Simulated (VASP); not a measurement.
# YAu (Pm-3m) in VASP: a series of runs

Runs on YAu. Level: PBEsol. Tasks: relaxation of the atoms, single point.

Program: VASP 6.6.1. These are calculated values, not measurements. Logs are shortened: lines on timing, memory, paths and dates and some standing lists are left out, and cuts for length are marked.

### 1 The cell of the first run

It takes space group Pm-3m (No. 221, cubic). Conventional cell: a = 2.916 Å, b = 2.916 Å, c = 2.916 Å, α = 90.00°, β = 90.00°, γ = 90.00°. Within 3.3 Å of Y (site symmetry m-3m) lie 8 Au at 2.53 Å and 6 Y at 2.92 Å. Au (site symmetry m-3m) has 8 Y at 2.53 Å and 6 Au at 2.92 Å within 3.3 Å.

### 2 Relaxation of the atoms, PBEsol

INCAR reads:

```
SYSTEM = YAu
  ALGO = Normal
  EDIFF = 1E-6
  EDIFFG = -0.01
  ENCUT = 520
  GGA = PS
  IBRION = 2
  ISIF = 2
  ISMEAR = -1
  LASPH = .True.
  LCHARG = .False.
  LREAL = .False.
  LWAVE = .False.
  NELM = 100
  NSW = 50
  PREC = Accurate
  SIGMA = 0.05
```

KPOINTS reads:

```
k-points
0
Gamma
  10 10 10
  0 0 0
```

POSCAR reads:

```
YAu
1.0
    2.9159644021      0.0000000000      0.0000000000
    0.0000000000      2.9159644021      0.0000000000
    0.0000000000      0.0000000000      2.9159644021
Y Au
1 1
Direct
    0.5000000000      0.5000000000      0.5000000000
    0.0000000000      0.0000000000      0.0000000000
```

Potentials or basis: VASP PAW PBE potentials, release 64 (Y_sv, Au).

Command:

```sh
$ cat potpaw_PBE.64/Y_sv/POTCAR potpaw_PBE.64/Au/POTCAR > POTCAR
$ mpirun -np 1 vasp_std > vasp.out
```

OUTCAR:

```text
SYSTEM = YAu
   EDIFF = 1E-6
   EDIFFG = -0.01
   ENCUT = 520
   GGA = PS
   IBRION = 2
   ISIF = 2
   ISMEAR = -1
   LASPH = .True.
   LREAL = .False.
   NELM = 100
   NSW = 50
   PREC = Accurate

 ion  position               nearest neighbor table
   1  0.500  0.500  0.500-   2 2.53   2 2.53   2 2.53   2 2.53   2 2.53   2 2.53   2 2.53   2 2.53

   2  0.000  0.000  0.000-   1 2.53   1 2.53   1 2.53   1 2.53   1 2.53   1 2.53   1 2.53   1 2.53

  LATTYP: Found a simple cubic cell.
 ALAT       =     2.9159644021

  Lattice vectors:

 A1 = (   2.9159644021,   0.0000000000,   0.0000000000)
 A2 = (   0.0000000000,   2.9159644021,   0.0000000000)
 A3 = (   0.0000000000,   0.0000000000,   2.9159644021)

Analysis of symmetry for initial positions (statically):
=====================================================================
 Subroutine PRICEL returns:
 Original cell was already a primitive cell.

 Routine SETGRP: Setting up the symmetry group for a
 simple cubic supercell.

 Subroutine GETGRP returns: Found 48 space group operations
 (whereof 48 operations were pure point group operations)
 out of a pool of 48 trial point group operations.

The static configuration has the point symmetry O_h .

Analysis of symmetry for dynamics (positions and initial velocities):
=====================================================================
 Subroutine PRICEL returns:
 Original cell was already a primitive cell.

 Routine SETGRP: Setting up the symmetry group for a
 simple cubic supercell.

 Subroutine GETGRP returns: Found 48 space group operations
 (whereof 48 operations were pure point group operations)
 out of a pool of 48 trial point group operations.

The dynamic configuration has the point symmetry O_h .

 Subroutine INISYM returns: Found 48 space group operations
 (whereof 48 operations are pure point group operations),
 and found     1 'primitive' translations

----------------------------------------------------------------------------------------

                                     Primitive cell

  volume of cell :      24.7940

  direct lattice vectors                    reciprocal lattice vectors
     2.915964402  0.000000000  0.000000000     0.342939715  0.000000000  0.000000000
     0.000000000  2.915964402  0.000000000     0.000000000  0.342939715  0.000000000
     0.000000000  0.000000000  2.915964402     0.000000000  0.000000000  0.342939715

  length of vectors
     2.915964402  2.915964402  2.915964402     0.342939715  0.342939715  0.342939715

  position of ions in fractional coordinates (direct lattice)
     0.500000000  0.500000000  0.500000000
     0.000000000  0.000000000  0.000000000

  ion indices of the primitive-cell ions
   primitive index   ion index
                 1           1
                 2           2

----------------------------------------------------------------------------------------

 KPOINTS: k-points

Automatic generation of k-mesh.
 Grid dimensions read from file:
 generate k-points for:   10   10   10

 Generating k-lattice:

  Cartesian coordinates                     Fractional coordinates (reciprocal lattice)
     0.034293971  0.000000000  0.000000000     0.100000000  0.000000000  0.000000000
     0.000000000  0.034293971  0.000000000     0.000000000  0.100000000  0.000000000
     0.000000000  0.000000000  0.034293971     0.000000000  0.000000000  0.100000000

  Length of vectors
     0.034293971  0.034293971  0.034293971

  Shift w.r.t. Gamma in fractional coordinates (k-lattice)
     0.000000000  0.000000000  0.000000000

 Subroutine IBZKPT returns following result:
 ===========================================

 Found     56 irreducible k-points:

 Following reciprocal coordinates:
            Coordinates               Weight
  0.000000  0.000000  0.000000      1.000000
  0.100000  0.000000  0.000000      6.000000
  0.200000  0.000000  0.000000      6.000000
  0.300000  0.000000  0.000000      6.000000
  0.400000  0.000000  0.000000      6.000000
  0.500000  0.000000  0.000000      3.000000
[... 16 lines left out ...]
  0.200000  0.100000  0.100000     24.000000
  0.300000  0.100000  0.100000     24.000000
 [... further k-points ...]
   k-points           NKPTS =     56   k-points in BZ     NKDIM =     56   number of bands    NBANDS=     15
   number of dos      NEDOS =    301   number of ions     NIONS =      2
   total plane-waves  NPLWV =  13824
   dimension x,y,z NGX =    24 NGY =   24 NGZ =   24
   dimension x,y,z NGXF=    48 NGYF=   48 NGZF=   48
   ions per type =               1   1
   NGX,Y,Z   is equivalent  to a cutoff of  13.68, 13.68, 13.68 a.u.
   NGXF,Y,Z  is equivalent  to a cutoff of  27.37, 27.37, 27.37 a.u.
 SYSTEM =  YAu
   PREC   = accura    normal or accurate (medium, high low for compatibility)
   ISTART =      0    job   : 0-new  1-cont  2-samecut
   ICHARG =      2    charge: 1-file 2-atom 10-const
   ISPIN  =      1    spin polarized calculation?
   LNONCOLLINEAR =      F non collinear calculations
   LSORBIT =      F    spin-orbit coupling
   LASPH  =      T    aspherical Exc in radial PAW
   ENCUT  =  520.0 eV  38.22 Ry    6.18 a.u.   5.42  5.42  5.42*2*pi/ulx,y,z
   NELM   =    100;   NELMIN=  2; NELMDL= -5     # of ELM steps
   EDIFF  = 0.1E-05   stopping-criterion for ELM
   LREAL  =      F    real-space projection
   EDIFFG = -.1E-01   stopping-criterion for IOM
   NSW    =     50    number of steps for IOM
   IBRION =      2    ionic relax: 0-MD 1-quasi-New 2-CG
   NFREE  =      1    steps in history (QN), initial steepest desc. (CG)
   ISIF   =      2    stress and relaxation
   ISYM   =      2    0-nonsym 1-usesym 2-fastsym
   POTIM  = 0.5000    time-step for ionic-motion
   TEBEG  =    0.0;   TEEND  =   0.0 temperature during run
   PSTRESS=    0.0 pullay stress
   NELECT =      22.0000    total number of electrons
   NUPDOWN=      -1.0000    fix difference up-down
   EMIN   =  10.00;   EMAX   =-10.00  energy-range for DOS
   EFERMI =   0.00;   METHOD = LEGACY
   ISMEAR =    -1;   SIGMA  =   0.05  broadening in eV -4-tet -1-fermi 0-gaus
   EFERMI_NEDOS =   21; number of points for ismear=-14 and -15
   IALGO  =     38    algorithm
   IMIX   =      4    mixing-type and parameters
     AMIX     =   0.40;   BMIX     =  1.00
     AMIX_MAG =   1.60;   BMIX_MAG =  1.00
  volume/ion in A,a.u.               =      12.40        83.66
  Fermi-wavevector in a.u.,A,eV,Ry     =   1.573138  2.972800 33.671200  2.474763
  Thomas-Fermi vector in A             =   2.674467
   LORBIT       =      0    0 simple, 1 ext, 2 COOP (PROOUT), +10 PAW based schemes
   GGA     = PS    functional components
   LHFCALC =     F    Hartree Fock is set to
   AEXX    =    0.0000 exact exchange contribution
   IVDW    =     0    specifies the selected vdW correction
   LEPSILON=     F    determine dielectric tensor
   LRPA    =     F    only Hartree local field effects (RPA)
 conjugate gradient relaxation of ions
 non-spin polarized calculation
  energy-cutoff  :      520.00
  volume of cell :       24.79
 maximum number of plane-waves:       691
 NGX is ok and might be reduce to    24
   NGX = 11   NGY = 11   NGZ = 11

 number of electron      21.9999999 magnetization

 Free energy of the ion-electron system (eV)
  ---------------------------------------------------
  ext. energy  EPLUGINS =         0.00000000
  ---------------------------------------------------
  free energy    TOTEN  =        -5.16611344 eV

  energy without entropy =       -5.15733727  energy(sigma->0) =       -5.16172536

 E-fermi :  13.7146     XC(G=0): -14.5122

 val. band max:       13.6987161852   @ k =   0.3000   0.3000   0.0000
 cond. band min:      13.7912033734   @ k =   0.2000   0.1000   0.0000
 fundamental gap:      0.0924871882
 Fermi energy:        13.7145891546

 k-point     1 :       0.0000    0.0000    0.0000
  band No.  band energies     occupation
      1     -28.7183      2.00000
      2      -8.0937      2.00000
      3      -8.0937      2.00000
      4      -8.0937      2.00000
      5       2.9008      2.00000
      6       2.9008      2.00000
      7       3.1947      2.00000
      8       6.6484      2.00000
      9       6.6484      2.00000
     10       6.6484      2.00000
     11      14.8613      0.00000
     12      14.8613      0.00000
     13      21.5949      0.00000
     14      21.5949      0.00000
     15      21.5949      0.00000

 k-point     2 :       0.1000    0.0000    0.0000
  band No.  band energies     occupation
      1     -28.6856      2.00000
      2      -8.4067      2.00000
      3      -8.0963      2.00000
      4      -8.0963      2.00000
      5       2.9929      2.00000
      6       3.2044      2.00000
      7       3.6086      2.00000
      8       6.6555      2.00000
      9       6.6555      2.00000
     10       6.6904      2.00000
     11      14.4905      0.00000
     12      15.0430      0.00000
     13      19.8401      0.00000
     14      19.8401      0.00000
     15      21.3585      0.00000

 k-point     3 :       0.2000    0.0000    0.0000
  band No.  band energies     occupation
      1     -28.5988      2.00000
      2      -9.1440      2.00000
      3      -8.1033      2.00000
      4      -8.1033      2.00000
      5       3.2506      2.00000
      6       4.0204      2.00000
      7       4.6753      2.00000
      8       6.6889      2.00000
      9       6.6889      2.00000
     10       6.8032      2.00000
     11      13.5765      1.88125
     12      15.3562      0.00000
     13      17.7508      0.00000
     14      17.7508      0.00000
     15      20.7731      0.00000
[... 343 lines left out ...]
 k-point    23 :       0.2000    0.1000    0.1000
  band No.  band energies     occupation
      1     -28.5425      2.00000
      2      -9.1065      2.00000
      3      -8.3580      2.00000
      4      -8.3204      2.00000
      5       3.6723      2.00000
      6       4.2632      2.00000
      7       4.9541      2.00000
      8       6.3965      2.00000
      9       6.5341      2.00000
     10       7.2837      2.00000
     11      14.0318      0.00350
     12      15.1771      0.00000
     13      16.2191      0.00000
     14      17.5504      0.00000
     15      19.6574      0.00000

 k-point    24 :       0.3000    0.1000    0.1000
  band No.  band energies     occupation
      1     -28.4400      2.00000
      2      -9.8432      2.00000
      3      -8.3274      2.00000
      4      -8.2986      2.00000
      5       3.9376      2.00000
      6       5.2092      2.00000
      7       5.5482      2.00000
      8       6.6290      2.00000
      9       6.6805      2.00000
     10       7.5243      2.00000
     11      13.1928      1.99994
     12      14.3329      0.00001
     13      15.9366      0.00000
     14      16.3806      0.00000
     15      19.5871      0.00000

 [... further k-points ...]

------------------------ aborting loop because EDIFF is reached ----------------------------------------

  FORCE on cell =-STRESS in cart. coord.  units (eV):
  Direction    XX          YY          ZZ          XY          YZ          ZX
  --------------------------------------------------------------------------------------
  -------------------------------------------------------------------------------------
  Total       30.4701146     30.4701146     30.4701146     -0.0000000     -0.0000000      0.0000000
  in kB     1968.9650939   1968.9650939   1968.9650939     -0.0000000     -0.0000000      0.0000000
  external PRESSURE =    1968.9650939 kB  Pullay stress =       0.0000000 kB

 VOLUME and BASIS-vectors are now :
 -----------------------------------------------------------------------------
  energy-cutoff  :      520.00
  volume of cell :       24.79
      direct lattice vectors                 reciprocal lattice vectors
     2.915964402  0.000000000  0.000000000     0.342939715  0.000000000  0.000000000
     0.000000000  2.915964402  0.000000000     0.000000000  0.342939715  0.000000000
     0.000000000  0.000000000  2.915964402     0.000000000  0.000000000  0.342939715

 POSITION                                       TOTAL-FORCE (eV/Angst)
 -----------------------------------------------------------------------------------
      1.45798      1.45798      1.45798         0.000000      0.000000      0.000000
      0.00000      0.00000      0.00000         0.000000      0.000000      0.000000
 -----------------------------------------------------------------------------------
    total drift:                                0.000000      0.000000     -0.000000

  FREE ENERGIE OF THE ION-ELECTRON SYSTEM (eV)
  ---------------------------------------------------
  free  energy   TOTEN  =        -5.1661134431 eV

  energy  without entropy=       -5.1573372687  energy(sigma->0) =       -5.16172536

 reached required accuracy - stopping structural energy minimisation
```

Wall time 34 s (1 thread of AMD EPYC 7R43 (Zen 3), shared host); peak memory 0.14 GiB.

Results:

```yaml
Free_energy: -5.1661 eV
Pressure_after_relaxing: 196.9 GPa
Band_gap_on_the_k_mesh: zero (bands 11 and 12 overlap by 6.44 eV)
```

Final structure:
```yaml
crystal:
  lattice:
    - [2.91596, 0.00000, 0.00000]
    - [0.00000, 2.91596, 0.00000]
    - [0.00000, 0.00000, 2.91596]
  atoms:
    - { symbol: Y, position: [0.50000, 0.50000, 0.50000] }
    - { symbol: Au, position: [0.00000, 0.00000, 0.00000] }
```

Caveat: the relaxation stopped at its first step, so nothing moved; the PAW data sets were made with another functional, which shifts forces and pressure a little; spin-orbit coupling is left out, which moves the levels of the heavy elements.

### 3 Single point, PBEsol

This run uses another cell than the first one, of 9.02 Å³/atom.

INCAR reads:

```
SYSTEM = YAu
  PREC = Accurate
  ENCUT = 520
  EDIFF = 1E-6
  ISMEAR = -1
  SIGMA = 0.05
  LREAL = .False.
  LASPH = .True.
  NELM = 100
  ALGO = Normal
  ISIF = 2
  LWAVE = .False.
  LCHARG = .False.
  GGA = PS
  NBANDS = 18
```

KPOINTS reads:

```
Automatic mesh
0
Gamma
  10 10 10
  0 0 0
```

POSCAR reads:

```
YAu
1.0
    2.6222936207      0.0000000000      0.0000000000
    0.0000000000      2.6222936207      0.0000000000
    0.0000000000      0.0000000000      2.6222936207
Y Au
1 1
Direct
    0.5000000000      0.5000000000      0.5000000000
    0.0000000000      0.0000000000      0.0000000000
```

Potentials or basis: VASP PAW PBE potentials, release 64 (Y_sv, Au).

Command:

```sh
$ cat potpaw_PBE.64/Y_sv/POTCAR potpaw_PBE.64/Au/POTCAR > POTCAR
$ mpirun -np 1 vasp_std > vasp.out
```

It took 12 s on 1 thread of Intel Xeon Platinum 8488C (Sapphire Rapids), shared host; peak memory 0.15 GiB.

The run converged. Its results:

```
Free energy            : 9.8910 eV
Pressure               : 598.6 GPa
Band gap on the k mesh : zero (bands 11 and 12 overlap by 8.68 eV)
```

Levels at points of the mesh, in eV from the Fermi level:
```
           k point  band 8  band 9  band 10  band 11  band 12  band 13  band 14  band 15
(0.00, 0.00, 0.00)   -9.08   -9.08    -9.08     1.06     1.06    10.17    10.17    10.17
(0.50, 0.00, 0.00)   -7.58   -7.58    -5.14    -4.75     0.03     0.03     0.25     6.01
(0.50, 0.50, 0.00)  -11.86   -5.90    -3.41     2.97     4.09     4.09     9.76     9.76
(0.50, 0.50, 0.50)   -6.17   -6.17    -6.17    -5.71    -5.71     4.15    12.29    12.29
```

Caveat: the cell stands under pressure; the PAW data sets were made with another functional, which shifts forces and pressure a little; spin-orbit coupling is left out, which moves the levels of the heavy elements.

### 4 Single point, PBEsol

This run uses another cell than the first one, of 10.14 Å³/atom.

INCAR reads:

```
PREC = Accurate
ENCUT = 520
EDIFF = 1E-6
ISMEAR = -1
SIGMA = 0.05
LREAL = False
LASPH = True
NELM = 80
ALGO = Normal
ISIF = 2
LWAVE = False
LCHARG = True
GGA = PS
LELF = True
LVHAR = True
NBANDS = 18
```

KPOINTS reads:

```
Automatic mesh
0
Gamma
  10 10 10
```

POSCAR reads:

```
YAu
1.0
    2.7272952699      0.0000000000      0.0000000000
    0.0000000000      2.7272952699      0.0000000000
    0.0000000000      0.0000000000      2.7272952699
Y Au
1 1
Direct
    0.5000000000      0.5000000000      0.5000000000
    0.0000000000      0.0000000000      0.0000000000
```

Command:

```sh
$ cat potpaw_PBE.64/Y_sv/POTCAR potpaw_PBE.64/Au/POTCAR > POTCAR
$ mpirun -np 1 vasp_std > vasp.out
```

Run time: 12 s. Hardware: 1 thread of Intel Xeon Platinum 8488C (Sapphire Rapids), shared host; peak memory 0.15 GiB.

It converged, with:

```
Free energy            : 2.9247 eV
Pressure               : 404.6 GPa
Band gap on the k mesh : zero (bands 11 and 12 overlap by 8.28 eV)
```

Levels at points of the mesh, in eV from the Fermi level:
```csv
k point,band 9,band 10,band 11,band 12,band 13,band 14
"(0.00, 0.00, 0.00)",-8.30,-8.30,1.08,1.08,9.23,9.23
"(0.50, 0.00, 0.00)",-7.42,-4.81,-3.99,-0.89,0.36,0.36
"(0.50, 0.50, 0.00)",-5.67,-3.49,2.75,3.27,3.27,8.60
"(0.50, 0.50, 0.50)",-5.56,-5.56,-5.52,-5.52,3.14,11.24
```

Caveat: the cell stands under pressure; the PAW data sets were made with another functional, which shifts forces and pressure a little; spin-orbit coupling is left out, which moves the levels of the heavy elements.

[end of part 1 of 2]
